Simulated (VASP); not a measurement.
# EuMg (Pm-3m) in VASP: single point with LDA

Aim: the single point of EuMg with LDA.

Everything below comes from runs of VASP 6.6.1. Logs are shortened: lines on timing, memory, paths and dates and some standing lists are left out, and cuts for length are marked.

## (1) The crystal as given

The structure is cubic, space group Pm-3m (No. 221). Conventional cell: a = 4.041 Å, b = 4.041 Å, c = 4.041 Å, α = 90.00°, β = 90.00°, γ = 90.00°. Eu (site symmetry m-3m) is surrounded by 8 Mg at 3.50 Å. Mg (site symmetry m-3m) is surrounded by 8 Eu at 3.50 Å.

The cell comes from a database or a generator and needn't be the stable form of this composition.

## (2) Single point, LDA, collinear spin, typed start

Contents of INCAR:

```
SYSTEM = EuMg
ALGO = Normal
EDIFF = 1E-7
ENCUT = 520
GGA = CA
ISIF = 2
ISMEAR = -1
ISPIN = 2
LASPH = .True.
LCHARG = .False.
LMAXMIX = 6
LORBIT = 11
LREAL = .False.
LWAVE = .False.
MAGMOM = 7 0
NBANDS = 20
NELM = 150
PREC = Accurate
SIGMA = 0.05
```

Contents of KPOINTS:

```
k-points
0
Gamma
  7 7 7
  0 0 0
```

Contents of POSCAR:

```
EuMg
1.0
    4.0413327600      0.0000000000      0.0000000000
    0.0000000000      4.0413327600      0.0000000000
    0.0000000000      0.0000000000      4.0413327600
Eu Mg
1 1
Direct
    0.5000000000      0.5000000000      0.5000000000
    0.0000000000      0.0000000000      0.0000000000
```

Potentials or basis: VASP PAW PBE potentials, release 64 (Eu, Mg).

Command:

```sh
cat potpaw_PBE.64/Eu/POTCAR potpaw_PBE.64/Mg/POTCAR > POTCAR
mpirun -np 1 vasp_std > vasp.out
```

OUTCAR:

```text
SYSTEM = EuMg
   EDIFF = 1E-7
   ENCUT = 520
   GGA = CA
   ISIF = 2
   ISMEAR = -1
   ISPIN = 2
   LASPH = .True.
   LORBIT = 11
   LREAL = .False.
   NELM = 150
   PREC = Accurate

 ion  position               nearest neighbor table
   1  0.500  0.500  0.500-   2 3.50   2 3.50   2 3.50   2 3.50   2 3.50   2 3.50   2 3.50   2 3.50

   2  0.000  0.000  0.000-   1 3.50   1 3.50   1 3.50   1 3.50   1 3.50   1 3.50   1 3.50   1 3.50

  LATTYP: Found a simple cubic cell.
 ALAT       =     4.0413327600

  Lattice vectors:

 A1 = (   4.0413327600,   0.0000000000,   0.0000000000)
 A2 = (   0.0000000000,   4.0413327600,   0.0000000000)
 A3 = (   0.0000000000,   0.0000000000,   4.0413327600)

Analysis of symmetry for initial positions (statically):
=====================================================================
 Subroutine PRICEL returns:
 Original cell was already a primitive cell.

 Routine SETGRP: Setting up the symmetry group for a
 simple cubic supercell.

 Subroutine GETGRP returns: Found 48 space group operations
 (whereof 48 operations were pure point group operations)
 out of a pool of 48 trial point group operations.

The static configuration has the point symmetry O_h .

Analysis of symmetry for dynamics (positions and initial velocities):
=====================================================================
 Subroutine PRICEL returns:
 Original cell was already a primitive cell.

 Routine SETGRP: Setting up the symmetry group for a
 simple cubic supercell.

 Subroutine GETGRP returns: Found 48 space group operations
 (whereof 48 operations were pure point group operations)
 out of a pool of 48 trial point group operations.

The dynamic configuration has the point symmetry O_h .

Analysis of structural, dynamic, and magnetic symmetry:
=====================================================================
 Subroutine PRICEL returns:
 Original cell was already a primitive cell.

 Routine SETGRP: Setting up the symmetry group for a
 simple cubic supercell.

 Subroutine GETGRP returns: Found 48 space group operations
 (whereof 48 operations were pure point group operations)
 out of a pool of 48 trial point group operations.

The overall configuration has the point symmetry O_h .

 Subroutine INISYM returns: Found 48 space group operations
 (whereof 48 operations are pure point group operations),
 and found     1 'primitive' translations

----------------------------------------------------------------------------------------

                                     Primitive cell

  volume of cell :      66.0045

  direct lattice vectors                    reciprocal lattice vectors
     4.041332760  0.000000000  0.000000000     0.247443123  0.000000000  0.000000000
     0.000000000  4.041332760  0.000000000     0.000000000  0.247443123  0.000000000
     0.000000000  0.000000000  4.041332760     0.000000000  0.000000000  0.247443123

  length of vectors
     4.041332760  4.041332760  4.041332760     0.247443123  0.247443123  0.247443123

  position of ions in fractional coordinates (direct lattice)
     0.500000000  0.500000000  0.500000000
     0.000000000  0.000000000  0.000000000

  ion indices of the primitive-cell ions
   primitive index   ion index
                 1           1
                 2           2

----------------------------------------------------------------------------------------

 KPOINTS: k-points

Automatic generation of k-mesh.
 Grid dimensions read from file:
 generate k-points for:    7    7    7

 Generating k-lattice:

  Cartesian coordinates                     Fractional coordinates (reciprocal lattice)
     0.035349018  0.000000000  0.000000000     0.142857143  0.000000000  0.000000000
     0.000000000  0.035349018  0.000000000     0.000000000  0.142857143  0.000000000
     0.000000000  0.000000000  0.035349018     0.000000000  0.000000000  0.142857143

  Length of vectors
     0.035349018  0.035349018  0.035349018

  Shift w.r.t. Gamma in fractional coordinates (k-lattice)
     0.000000000  0.000000000  0.000000000

 Subroutine IBZKPT returns following result:
 ===========================================

 Found     20 irreducible k-points:

 Following reciprocal coordinates:
            Coordinates               Weight
  0.000000  0.000000  0.000000      1.000000
  0.142857  0.000000  0.000000      6.000000
  0.285714  0.000000  0.000000      6.000000
  0.428571  0.000000  0.000000      6.000000
  0.142857  0.142857  0.000000     12.000000
  0.285714  0.142857  0.000000     24.000000
[... 12 lines left out ...]
  0.428571  0.428571  0.285714     24.000000
  0.428571  0.428571  0.428571      8.000000
   k-points           NKPTS =     20   k-points in BZ     NKDIM =     20   number of bands    NBANDS=     20
   number of dos      NEDOS =    301   number of ions     NIONS =      2
   total plane-waves  NPLWV =  27000
   dimension x,y,z NGX =    30 NGY =   30 NGZ =   30
   dimension x,y,z NGXF=    60 NGYF=   60 NGZF=   60
   ions per type =               1   1
   NGX,Y,Z   is equivalent  to a cutoff of  12.34, 12.34, 12.34 a.u.
   NGXF,Y,Z  is equivalent  to a cutoff of  24.68, 24.68, 24.68 a.u.
 SYSTEM =  EuMg
   PREC   = accura    normal or accurate (medium, high low for compatibility)
   ISTART =      0    job   : 0-new  1-cont  2-samecut
   ICHARG =      2    charge: 1-file 2-atom 10-const
   ISPIN  =      2    spin polarized calculation?
   LNONCOLLINEAR =      F non collinear calculations
   LSORBIT =      F    spin-orbit coupling
   LASPH  =      T    aspherical Exc in radial PAW
   ENCUT  =  520.0 eV  38.22 Ry    6.18 a.u.   7.51  7.51  7.51*2*pi/ulx,y,z
   NELM   =    150;   NELMIN=  2; NELMDL= -5     # of ELM steps
   EDIFF  = 0.1E-06   stopping-criterion for ELM
   LREAL  =      F    real-space projection
   EDIFFG = 0.1E-05   stopping-criterion for IOM
   NSW    =      0    number of steps for IOM
   IBRION =     -1    ionic relax: 0-MD 1-quasi-New 2-CG
   NFREE  =      0    steps in history (QN), initial steepest desc. (CG)
   ISIF   =      2    stress and relaxation
   ISYM   =      2    0-nonsym 1-usesym 2-fastsym
   POTIM  = 0.5000    time-step for ionic-motion
   TEBEG  =    0.0;   TEEND  =   0.0 temperature during run
   PSTRESS=    0.0 pullay stress
   NELECT =      19.0000    total number of electrons
   NUPDOWN=      -1.0000    fix difference up-down
   EMIN   =  10.00;   EMAX   =-10.00  energy-range for DOS
   EFERMI =   0.00;   METHOD = LEGACY
   ISMEAR =    -1;   SIGMA  =   0.05  broadening in eV -4-tet -1-fermi 0-gaus
   EFERMI_NEDOS =   21; number of points for ismear=-14 and -15
   IALGO  =     38    algorithm
   IMIX   =      4    mixing-type and parameters
     AMIX     =   0.40;   BMIX     =  1.00
     AMIX_MAG =   1.60;   BMIX_MAG =  1.00
  volume/ion in A,a.u.               =      33.00       222.71
  Fermi-wavevector in a.u.,A,eV,Ry     =   1.080940  2.042680 15.897460  1.168430
  Thomas-Fermi vector in A             =   2.216943
   LORBIT       =     11    0 simple, 1 ext, 2 COOP (PROOUT), +10 PAW based schemes
   GGA     = CA    functional components
   LHFCALC =     F    Hartree Fock is set to
   AEXX    =    0.0000 exact exchange contribution
   IVDW    =     0    specifies the selected vdW correction
   LEPSILON=     F    determine dielectric tensor
   LRPA    =     F    only Hartree local field effects (RPA)
 spin polarized calculation
  energy-cutoff  :      520.00
  volume of cell :       66.00
 maximum number of plane-waves:      1800
 NGX is ok and might be reduce to    30
   NGX = 15   NGY = 15   NGZ = 15

 number of electron      18.9999999 magnetization       7.0842591

 Free energy of the ion-electron system (eV)
  ---------------------------------------------------
  ext. energy  EPLUGINS =         0.00000000
  ---------------------------------------------------
  free energy    TOTEN  =       -13.29691089 eV

  energy without entropy =      -13.27429586  energy(sigma->0) =      -13.28560338

 E-fermi :   1.8103     XC(G=0):  -8.9107

 val. band max:        1.8046527546   @ k =   0.2857   0.2857   0.1429
 cond. band min:       1.8761112193   @ k =   0.0000   0.0000   0.0000
 fundamental gap:      0.0714584647
 Fermi energy:         1.8103324249

 spin component 1

 k-point     1 :       0.0000    0.0000    0.0000
  band No.  band energies     occupation
      1     -39.4042      1.00000
      2     -18.2407      1.00000
      3     -18.2407      1.00000
      4     -18.2407      1.00000
      5      -3.3473      1.00000
      6       1.4677      0.99894
[... 12 lines left out ...]
     19       6.0195      0.00000
     20       6.0195      0.00000
[... 415 lines left out ...]
 k-point    20 :       0.4286    0.4286    0.4286
  band No.  band energies     occupation
      1     -39.3842      1.00000
      2     -18.3714      1.00000
      3     -18.3703      1.00000
      4     -18.3703      1.00000
      5       0.3773      1.00000
      6       0.8866      1.00000
[... 12 lines left out ...]
     19       7.4091      0.00000
     20       7.4091      0.00000
 Fermi energy:         1.8103324249

 spin component 2

 k-point     1 :       0.0000    0.0000    0.0000
  band No.  band energies     occupation
      1     -36.6016      1.00000
      2     -16.1336      1.00000
      3     -16.1336      1.00000
      4     -16.1336      1.00000
      5      -3.0681      1.00000
      6       2.4499      0.00000
[... 12 lines left out ...]
     19       6.9478      0.00000
     20       6.9478      0.00000
[... 415 lines left out ...]
 k-point    20 :       0.4286    0.4286    0.4286
  band No.  band energies     occupation
      1     -36.5755      1.00000
      2     -16.2997      1.00000
      3     -16.2981      1.00000
      4     -16.2981      1.00000
      5       0.7214      1.00000
      6       1.2819      0.99997
[... 12 lines left out ...]
     19       8.4838      0.00000
     20       8.4838      0.00000

------------------------ aborting loop because EDIFF is reached ----------------------------------------

  FORCE on cell =-STRESS in cart. coord.  units (eV):
  Direction    XX          YY          ZZ          XY          YZ          ZX
  --------------------------------------------------------------------------------------
  -------------------------------------------------------------------------------------
  Total       -1.2329648     -1.2329648     -1.2329648      0.0000000     -0.0000000      0.0000000
  in kB      -29.9286714    -29.9286714    -29.9286714      0.0000000     -0.0000000      0.0000000
  external PRESSURE =     -29.9286714 kB  Pullay stress =       0.0000000 kB

 VOLUME and BASIS-vectors are now :
 -----------------------------------------------------------------------------
  energy-cutoff  :      520.00
  volume of cell :       66.00
      direct lattice vectors                 reciprocal lattice vectors
     4.041332760  0.000000000  0.000000000     0.247443123  0.000000000  0.000000000
     0.000000000  4.041332760  0.000000000     0.000000000  0.247443123  0.000000000
     0.000000000  0.000000000  4.041332760     0.000000000  0.000000000  0.247443123

 POSITION                                       TOTAL-FORCE (eV/Angst)
 -----------------------------------------------------------------------------------
      2.02067      2.02067      2.02067         0.000000      0.000000      0.000000
      0.00000      0.00000      0.00000         0.000000      0.000000      0.000000
 -----------------------------------------------------------------------------------
    total drift:                                0.000000      0.000000      0.000000

  FREE ENERGIE OF THE ION-ELECTRON SYSTEM (eV)
  ---------------------------------------------------
  free  energy   TOTEN  =       -13.2969108937 eV

  energy  without entropy=      -13.2742958627  energy(sigma->0) =      -13.28560338

 total charge

# of ion       s       p       d       f       tot
--------------------------------------------------
    1        2.064   5.664   0.313   6.629  14.669
    2        0.249   0.105   0.006   0.000   0.360
--------------------------------------------------
tot          2.313   5.769   0.319   6.629  15.030

 magnetization (x)

# of ion       s       p       d       f       tot
--------------------------------------------------
    1       -0.001  -0.082   0.082   6.621   6.620
    2       -0.007   0.008   0.001   0.000   0.002
--------------------------------------------------
tot         -0.008  -0.074   0.083   6.621   6.622
```

Run time: 84 s. Hardware: 1 thread of Intel Xeon Platinum 8259CL at 2.50GHz (Skylake/Cascade Lake), shared host; peak memory 0.2 GiB.

Results:

* Free energy: -13.2969 eV
* Pressure: -3.0 GPa
* Band gap on the k mesh: none (metal or under the smearing width)
* Net moment: 7.08 μB per cell
* Site moments: Eu +6.62; Mg +0.00 μB
* Valence electrons inside the program's atomic spheres: Eu 14.67; Mg 0.36

Levels at points of the mesh, in eV from the Fermi level:
Spin up:
| k point | band 10 | band 11 | band 12 | band 13 | band 14 | band 15 | band 16 | band 17 |
| --- | --- | --- | --- | --- | --- | --- | --- | --- |
| (0.00, 0.00, 0.00) | -0.33 | -0.33 | -0.30 | 0.07 | 0.07 | 3.75 | 3.75 | 3.75 |
Spin down:
```csv
k point,band 4,band 5,band 6,band 7,band 8,band 9
"(0.00, 0.00, 0.00)",-17.94,-4.88,0.64,0.64,3.46,3.46
```

Caveat: the PAW data sets were made with another functional, which shifts forces and pressure a little; spin-orbit coupling is left out, which moves the levels of the heavy elements; without U or exact exchange the f levels are misplaced, which can shift volumes.
